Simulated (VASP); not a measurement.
# LiZn15S16 (a cell with a defect) in VASP: single point with PBE0

Aim: the single point of LiZn15S16 (a cell with a defect) with PBE0.

Everything below comes from runs of VASP 6.6.1. Logs are shortened: lines on timing, memory, paths and dates and some standing lists are left out, and cuts for length are marked.

## Step 1: The cell of the first run

The cell holds a defect, 32 atoms: a = 9.429 Å, b = 9.429 Å, c = 9.429 Å, α = 109.47°, β = 109.47°, γ = 109.47°.

## Step 2: Single point, PBE0

POSCAR reads:

```
LiZn15S16
1.0
   -5.4436607502      5.4436607502     -5.4436607502
    5.4436607502      5.4436607502      5.4436607502
    5.4436607502     -5.4436607502     -5.4436607502
Zn Li S
15 1 16
Direct
    0.0000000000      0.0000000000      0.0000000000
    0.0000000000      0.2500000000      0.7500000000
    0.0000000000      0.5000000000      0.5000000000
    0.0000000000      0.7500000000      0.2500000000
    0.2500000000      0.0000000000      0.7500000000
    0.2500000000      0.2500000000      0.5000000000
    0.2500000000      0.7500000000      0.0000000000
    0.5000000000      0.0000000000      0.5000000000
    0.5000000000      0.2500000000      0.2500000000
    0.5000000000      0.5000000000      0.0000000000
    0.5000000000      0.7500000000      0.7500000000
    0.7500000000      0.0000000000      0.2500000000
    0.7500000000      0.2500000000      0.0000000000
    0.7500000000      0.5000000000      0.7500000000
    0.7500000000      0.7500000000      0.5000000000
    0.2500000000      0.5000000000      0.2500000000
    0.0000000000      0.0000000000      0.7500000000
    0.0000000000      0.2500000000      0.5000000000
    0.0000000000      0.5000000000      0.2500000000
    0.0000000000      0.7500000000      0.0000000000
    0.2500000000      0.0000000000      0.5000000000
    0.2500000000      0.2500000000      0.2500000000
    0.2500000000      0.5000000000      0.0000000000
    0.2500000000      0.7500000000      0.7500000000
    0.5000000000      0.0000000000      0.2500000000
    0.5000000000      0.2500000000      0.0000000000
    0.5000000000      0.5000000000      0.7500000000
    0.5000000000      0.7500000000      0.5000000000
    0.7500000000      0.0000000000      0.0000000000
    0.7500000000      0.2500000000      0.7500000000
    0.7500000000      0.5000000000      0.5000000000
    0.7500000000      0.7500000000      0.2500000000
```

INCAR.step1 reads:

```
SYSTEM = LiZn15S16
PREC = Accurate
ENCUT = 650
EDIFF = 1E-5
ISMEAR = -1
SIGMA = 0.01
LREAL = Auto
LASPH = .TRUE.
NELM = 120
ALGO = Normal
ISIF = 2
LWAVE = .TRUE.
LCHARG = .FALSE.
NBANDS = 162
GGA = PE
NELECT = 280.0
GGA_COMPAT = .FALSE.
NCORE = 4
```

INCAR.step2 reads:

```
SYSTEM = LiZn15S16
PREC = Accurate
ENCUT = 650
EDIFF = 1E-6
ISMEAR = -1
SIGMA = 0.01
LREAL = Auto
LASPH = .TRUE.
NELM = 120
ALGO = Normal
ISIF = 2
LWAVE = .FALSE.
LCHARG = .FALSE.
GGA = PE
LHFCALC = .TRUE.
AEXX = 0.25
PRECFOCK = Fast
NBANDS = 162
ISTART = 1
NELECT = 280.0
GGA_COMPAT = .FALSE.
NCORE = 4
```

KPOINTS reads:

```
Automatic mesh
0
Gamma
  1 1 1
  0.25 0.25 0.25
```

Potentials or basis: VASP PAW PBE potentials, release 64 (Zn, Li_sv, S).

Run with:

```
$ cat potpaw_PBE.64/Zn/POTCAR potpaw_PBE.64/Li_sv/POTCAR potpaw_PBE.64/S/POTCAR > POTCAR
$ cp INCAR.step1 INCAR
$ mpirun -np 4 vasp_std > vasp.out
$ cp INCAR.step2 INCAR
$ mpirun -np 4 vasp_std > vasp.out
```

OUTCAR:

```text
SYSTEM = LiZn15S16
   PREC = Accurate
   ENCUT = 650
   EDIFF = 1E-6
   ISMEAR = -1
   LREAL = Auto
   LASPH = .TRUE.
   NELM = 120
   ISIF = 2
   GGA = PE
   LHFCALC = .TRUE.
   AEXX = 0.25
   PRECFOCK = Fast
   ISTART = 1
   NELECT = 280.0

 ion  position               nearest neighbor table
   1  0.000  0.000  0.000-  17 2.36  20 2.36  22 2.36  29 2.36
   2  0.000  0.250  0.750-  17 2.36  18 2.36  23 2.36  30 2.36
   3  0.000  0.500  0.500-  18 2.36  19 2.36  24 2.36  31 2.36
   4  0.000  0.750  0.250-  19 2.36  20 2.36  21 2.36  32 2.36
   5  0.250  0.000  0.750-  17 2.36  21 2.36  24 2.36  26 2.36
   6  0.250  0.250  0.500-  18 2.36  21 2.36  22 2.36  27 2.36
[... 24 lines left out ...]
  31  0.750  0.500  0.500-   3 2.36   9 2.36  14 2.36  15 2.36
  32  0.750  0.750  0.250-   4 2.36  10 2.36  12 2.36  15 2.36

  LATTYP: Found a body centered cubic cell.
 ALAT       =    10.8873215004

  Lattice vectors:

 A1 = (  -5.4436607502,   5.4436607502,  -5.4436607502)
 A2 = (   5.4436607502,   5.4436607502,   5.4436607502)
 A3 = (   5.4436607502,  -5.4436607502,  -5.4436607502)

Analysis of symmetry for initial positions (statically):
=====================================================================
 Subroutine PRICEL returns:
 Original cell was already a primitive cell.

 Routine SETGRP: Setting up the symmetry group for a
 body centered cubic supercell.

 Subroutine GETGRP returns: Found 24 space group operations
 (whereof  2 operations were pure point group operations)
 out of a pool of 48 trial point group operations.

The static configuration has the point symmetry C_1h.
 The point group associated with its full space group is T_d .

Analysis of symmetry for dynamics (positions and initial velocities):
=====================================================================
 Subroutine PRICEL returns:
 Original cell was already a primitive cell.

 Routine SETGRP: Setting up the symmetry group for a
 body centered cubic supercell.

 Subroutine GETGRP returns: Found 24 space group operations
 (whereof  2 operations were pure point group operations)
 out of a pool of 48 trial point group operations.

The dynamic configuration has the point symmetry C_1h.
 The point group associated with its full space group is T_d .

 Subroutine INISYM returns: Found 24 space group operations
 (whereof  2 operations are pure point group operations),
 and found     1 'primitive' translations

----------------------------------------------------------------------------------------

                                     Primitive cell

  volume of cell :     645.2576

  direct lattice vectors                    reciprocal lattice vectors
    -5.443660750  5.443660750 -5.443660750     0.000000000  0.091849956 -0.091849956
     5.443660750  5.443660750  5.443660750     0.091849956  0.091849956  0.000000000
     5.443660750 -5.443660750 -5.443660750     0.091849956  0.000000000 -0.091849956

  length of vectors
     9.428696999  9.428696999  9.428696999     0.129895453  0.129895453  0.129895453

  position of ions in fractional coordinates (direct lattice)
     0.000000000  0.000000000  0.000000000
     0.000000000  0.250000000  0.750000000
     0.000000000  0.500000000  0.500000000
     0.000000000  0.750000000  0.250000000
     0.250000000  0.000000000  0.750000000
     0.250000000  0.250000000  0.500000000
[... 24 lines left out ...]
     0.750000000  0.500000000  0.500000000
     0.750000000  0.750000000  0.250000000

  ion indices of the primitive-cell ions
   primitive index   ion index
                 1           1
                 2           2
                 3           3
                 4           4
                 5           5
                 6           6
[... 24 lines left out ...]
                31          31
                32          32

----------------------------------------------------------------------------------------

 KPOINTS: Automatic mesh

Automatic generation of k-mesh.
 Grid dimensions read from file:
 generate k-points for:    1    1    1

 Generating k-lattice:

  Cartesian coordinates                     Fractional coordinates (reciprocal lattice)
     0.000000000  0.091849956 -0.091849956     1.000000000  0.000000000  0.000000000
     0.091849956  0.091849956  0.000000000     0.000000000  1.000000000  0.000000000
     0.091849956  0.000000000 -0.091849956     0.000000000  0.000000000  1.000000000

  Length of vectors
     0.129895453  0.129895453  0.129895453

  Shift w.r.t. Gamma in fractional coordinates (k-lattice)
     0.250000000  0.250000000  0.250000000

 Subroutine IBZKPT returns following result:
 ===========================================

 Found      1 irreducible k-points:

 Following reciprocal coordinates:
            Coordinates               Weight
  0.250000  0.250000  0.250000      2.000000
   k-points           NKPTS =      1   k-points in BZ     NKDIM =      2   number of bands    NBANDS=    162
   number of dos      NEDOS =    301   number of ions     NIONS =     32
   total plane-waves  NPLWV = 512000
   dimension x,y,z NGX =    80 NGY =   80 NGZ =   80
   dimension x,y,z NGXF=   160 NGYF=  160 NGZF=  160
   ions per type =              15   1  16
   NGX,Y,Z   is equivalent  to a cutoff of  14.11, 14.11, 14.11 a.u.
   NGXF,Y,Z  is equivalent  to a cutoff of  28.21, 28.21, 28.21 a.u.
 SYSTEM =  LiZn15S16
   PREC   = accura    normal or accurate (medium, high low for compatibility)
   ISTART =      1    job   : 0-new  1-cont  2-samecut
   ICHARG =      0    charge: 1-file 2-atom 10-const
   ISPIN  =      1    spin polarized calculation?
   LNONCOLLINEAR =      F non collinear calculations
   LSORBIT =      F    spin-orbit coupling
   LASPH  =      T    aspherical Exc in radial PAW
   ENCUT  =  650.0 eV  47.77 Ry    6.91 a.u.  19.60 19.60 19.60*2*pi/ulx,y,z
   NELM   =    120;   NELMIN=  2; NELMDL=  0     # of ELM steps
   EDIFF  = 0.1E-05   stopping-criterion for ELM
   LREAL  =      T    real-space projection
   EDIFFG = 0.1E-04   stopping-criterion for IOM
   NSW    =      0    number of steps for IOM
   IBRION =     -1    ionic relax: 0-MD 1-quasi-New 2-CG
   NFREE  =      0    steps in history (QN), initial steepest desc. (CG)
   ISIF   =      2    stress and relaxation
   ISYM   =      3    0-nonsym 1-usesym 2-fastsym
   POTIM  = 0.5000    time-step for ionic-motion
   TEBEG  =    0.0;   TEEND  =   0.0 temperature during run
   PSTRESS=    0.0 pullay stress
   NELECT =     280.0000    total number of electrons
   NUPDOWN=      -1.0000    fix difference up-down
   EMIN   =  10.00;   EMAX   =-10.00  energy-range for DOS
   EFERMI =   0.00;   METHOD = LEGACY
   ISMEAR =    -1;   SIGMA  =   0.01  broadening in eV -4-tet -1-fermi 0-gaus
   EFERMI_NEDOS =   21; number of points for ismear=-14 and -15
   IALGO  =     38    algorithm
   IMIX   =      1    mixing-type and parameters
     AMIX     =   0.40;   BMIX     =  1.00
     AMIX_MAG =   1.60;   BMIX_MAG =  1.00
  volume/ion in A,a.u.               =      20.16       136.08
  Fermi-wavevector in a.u.,A,eV,Ry     =   1.239414  2.342153 20.900556  1.536147
  Thomas-Fermi vector in A             =   2.373898
   LORBIT       =      0    0 simple, 1 ext, 2 COOP (PROOUT), +10 PAW based schemes
   GGA     = PE    functional components
   LHFCALC =     T    Hartree Fock is set to
   PRECFOCK=fast      Normal, Fast or Accurate (Low or Medium for compatibility)
   ENCUT4O =  -1.0   cutoff for four orbital integrals eV
   NKREDX  =     1    reduce k-point grid by
   NKREDY  =     1    reduce k-point grid by
   NKREDZ  =     1    reduce k-point grid by
   AEXX    =    0.2500 exact exchange contribution
   HFSCREEN=    0.0000 screening length (either q_TF or 0.3 A-1)
   HFSCREENC=   0.0000 screening length for correlation (either q_TF or 0.3 A-1)
   ENCUTFOCK=  -1.0 apply spherical cutoff to Coloumb kernel
   IVDW    =     0    specifies the selected vdW correction
   LEPSILON=     F    determine dielectric tensor
   LRPA    =     F    only Hartree local field effects (RPA)
 non-spin polarized calculation
  energy-cutoff  :      650.00
  volume of cell :      645.26
 maximum number of plane-waves:     24208
 NGX is ok and might be reduce to    80
  NGX = 40; NGY = 40; NGZ = 40

 number of electron     279.9999828 magnetization

 Free energy of the ion-electron system (eV)
  ---------------------------------------------------
  ext. energy  EPLUGINS =         0.00000000
  ---------------------------------------------------
  free energy    TOTEN  =      -142.08411826 eV

  energy without entropy =     -142.08411826  energy(sigma->0) =     -142.08411826

 E-fermi :   0.7458     XC(G=0):  -7.4624

 val. band max:        0.4334340923   @ k =   0.2500   0.2500   0.2500
 cond. band min:       6.1302362913   @ k =   0.2500   0.2500   0.2500
 fundamental gap:      5.6968021990
 Fermi energy:         0.7457998119

 k-point     1 :       0.2500    0.2500    0.2500
  band No.  band energies     occupation
      1     -45.9496      2.00000
      2     -13.1036      2.00000
      3     -13.1036      2.00000
      4     -13.1036      2.00000
      5     -12.8622      2.00000
      6     -12.4841      2.00000
[... 144 lines left out ...]
    151       6.9918      0.00000
    152       6.9918      0.00000
 [bands above 152 left out]

------------------------ aborting loop because EDIFF is reached ----------------------------------------

  FORCE on cell =-STRESS in cart. coord.  units (eV):
  Direction    XX          YY          ZZ          XY          YZ          ZX
  --------------------------------------------------------------------------------------
  -------------------------------------------------------------------------------------
  Total        4.1343510      4.1343510      4.1343510     -0.0000000      0.0000000     -0.0000000
  in kB       10.2656104     10.2656104     10.2656104     -0.0000000      0.0000000     -0.0000000
  external PRESSURE =      10.2656104 kB  Pullay stress =       0.0000000 kB

 VOLUME and BASIS-vectors are now :
 -----------------------------------------------------------------------------
  energy-cutoff  :      650.00
  volume of cell :      645.26
      direct lattice vectors                 reciprocal lattice vectors
    -5.443660750  5.443660750 -5.443660750     0.000000000  0.091849956 -0.091849956
     5.443660750  5.443660750  5.443660750     0.091849956  0.091849956  0.000000000
     5.443660750 -5.443660750 -5.443660750     0.091849956  0.000000000 -0.091849956

 POSITION                                       TOTAL-FORCE (eV/Angst)
 -----------------------------------------------------------------------------------
      0.00000      0.00000      0.00000         0.193429      0.193429     -0.238717
      5.44366     -2.72183     -2.72183         0.193429      0.238717     -0.193429
      5.44366      0.00000      0.00000        -0.193429      0.193429      0.238717
      5.44366      2.72183      2.72183        -0.193429     -0.238717     -0.193429
      2.72183     -2.72183     -5.44366        -0.000000     -0.000000     -0.000000
      2.72183      0.00000     -2.72183        -0.238717      0.193429      0.193429
[... 24 lines left out ...]
      1.36092      4.08275     -4.08275         0.032885     -0.032885     -0.093161
      1.36092      6.80458     -1.36092         0.032885      0.093161      0.032885
 -----------------------------------------------------------------------------------
    total drift:                                0.000077      0.000119     -0.000045

  FREE ENERGIE OF THE ION-ELECTRON SYSTEM (eV)
  ---------------------------------------------------
  free  energy   TOTEN  =      -142.0841182591 eV

  energy  without entropy=     -142.0841182591  energy(sigma->0) =     -142.08411826
```

It took 25 min on 4 MPI ranks of AMD EPYC 7R43 (Zen 3), shared host; peak memory 0.38 GiB.

Results:

```
Free energy   : -142.0841 eV
Largest force : 0.401 eV/Å
```

Forces on the atoms (eV/Å):
```
Zn   0.193  0.193 -0.239
Zn   0.193  0.239 -0.193
Zn  -0.193  0.193  0.239
Zn  -0.193 -0.239 -0.193
Zn   0.000  0.000  0.000
Zn  -0.239  0.193  0.193
Zn  -0.239 -0.193 -0.193
Zn  -0.193 -0.193 -0.239
Zn   0.193 -0.239  0.193
Zn   0.193 -0.193  0.239
Zn  -0.193  0.239  0.193
Zn   0.000  0.000  0.000
Zn   0.239  0.193 -0.193
Zn   0.000  0.000  0.000
Zn   0.239 -0.193  0.193
Li   0.000  0.000  0.000
S   -0.093  0.033 -0.033
S   -0.033 -0.093  0.033
S    0.231 -0.231  0.231
S   -0.033 -0.033  0.093
S    0.093 -0.033 -0.033
S   -0.231 -0.231 -0.231
S   -0.231  0.231  0.231
S    0.093  0.033  0.033
S   -0.033  0.093 -0.033
S   -0.093 -0.033  0.033
S   -0.033  0.033 -0.093
S    0.231  0.231 -0.231
S    0.033 -0.093 -0.033
S    0.033  0.033  0.093
S    0.033 -0.033 -0.093
S    0.033  0.093  0.033
```

Caveat: the k points lie up to 0.82 Å⁻¹ apart; the cell carries a net charge on a neutralising background, which shifts energy and pressure; the cell is charged against a uniform background, so pressure and absolute levels hang on convention; the PAW data sets were made with another functional, which shifts forces and pressure a little.
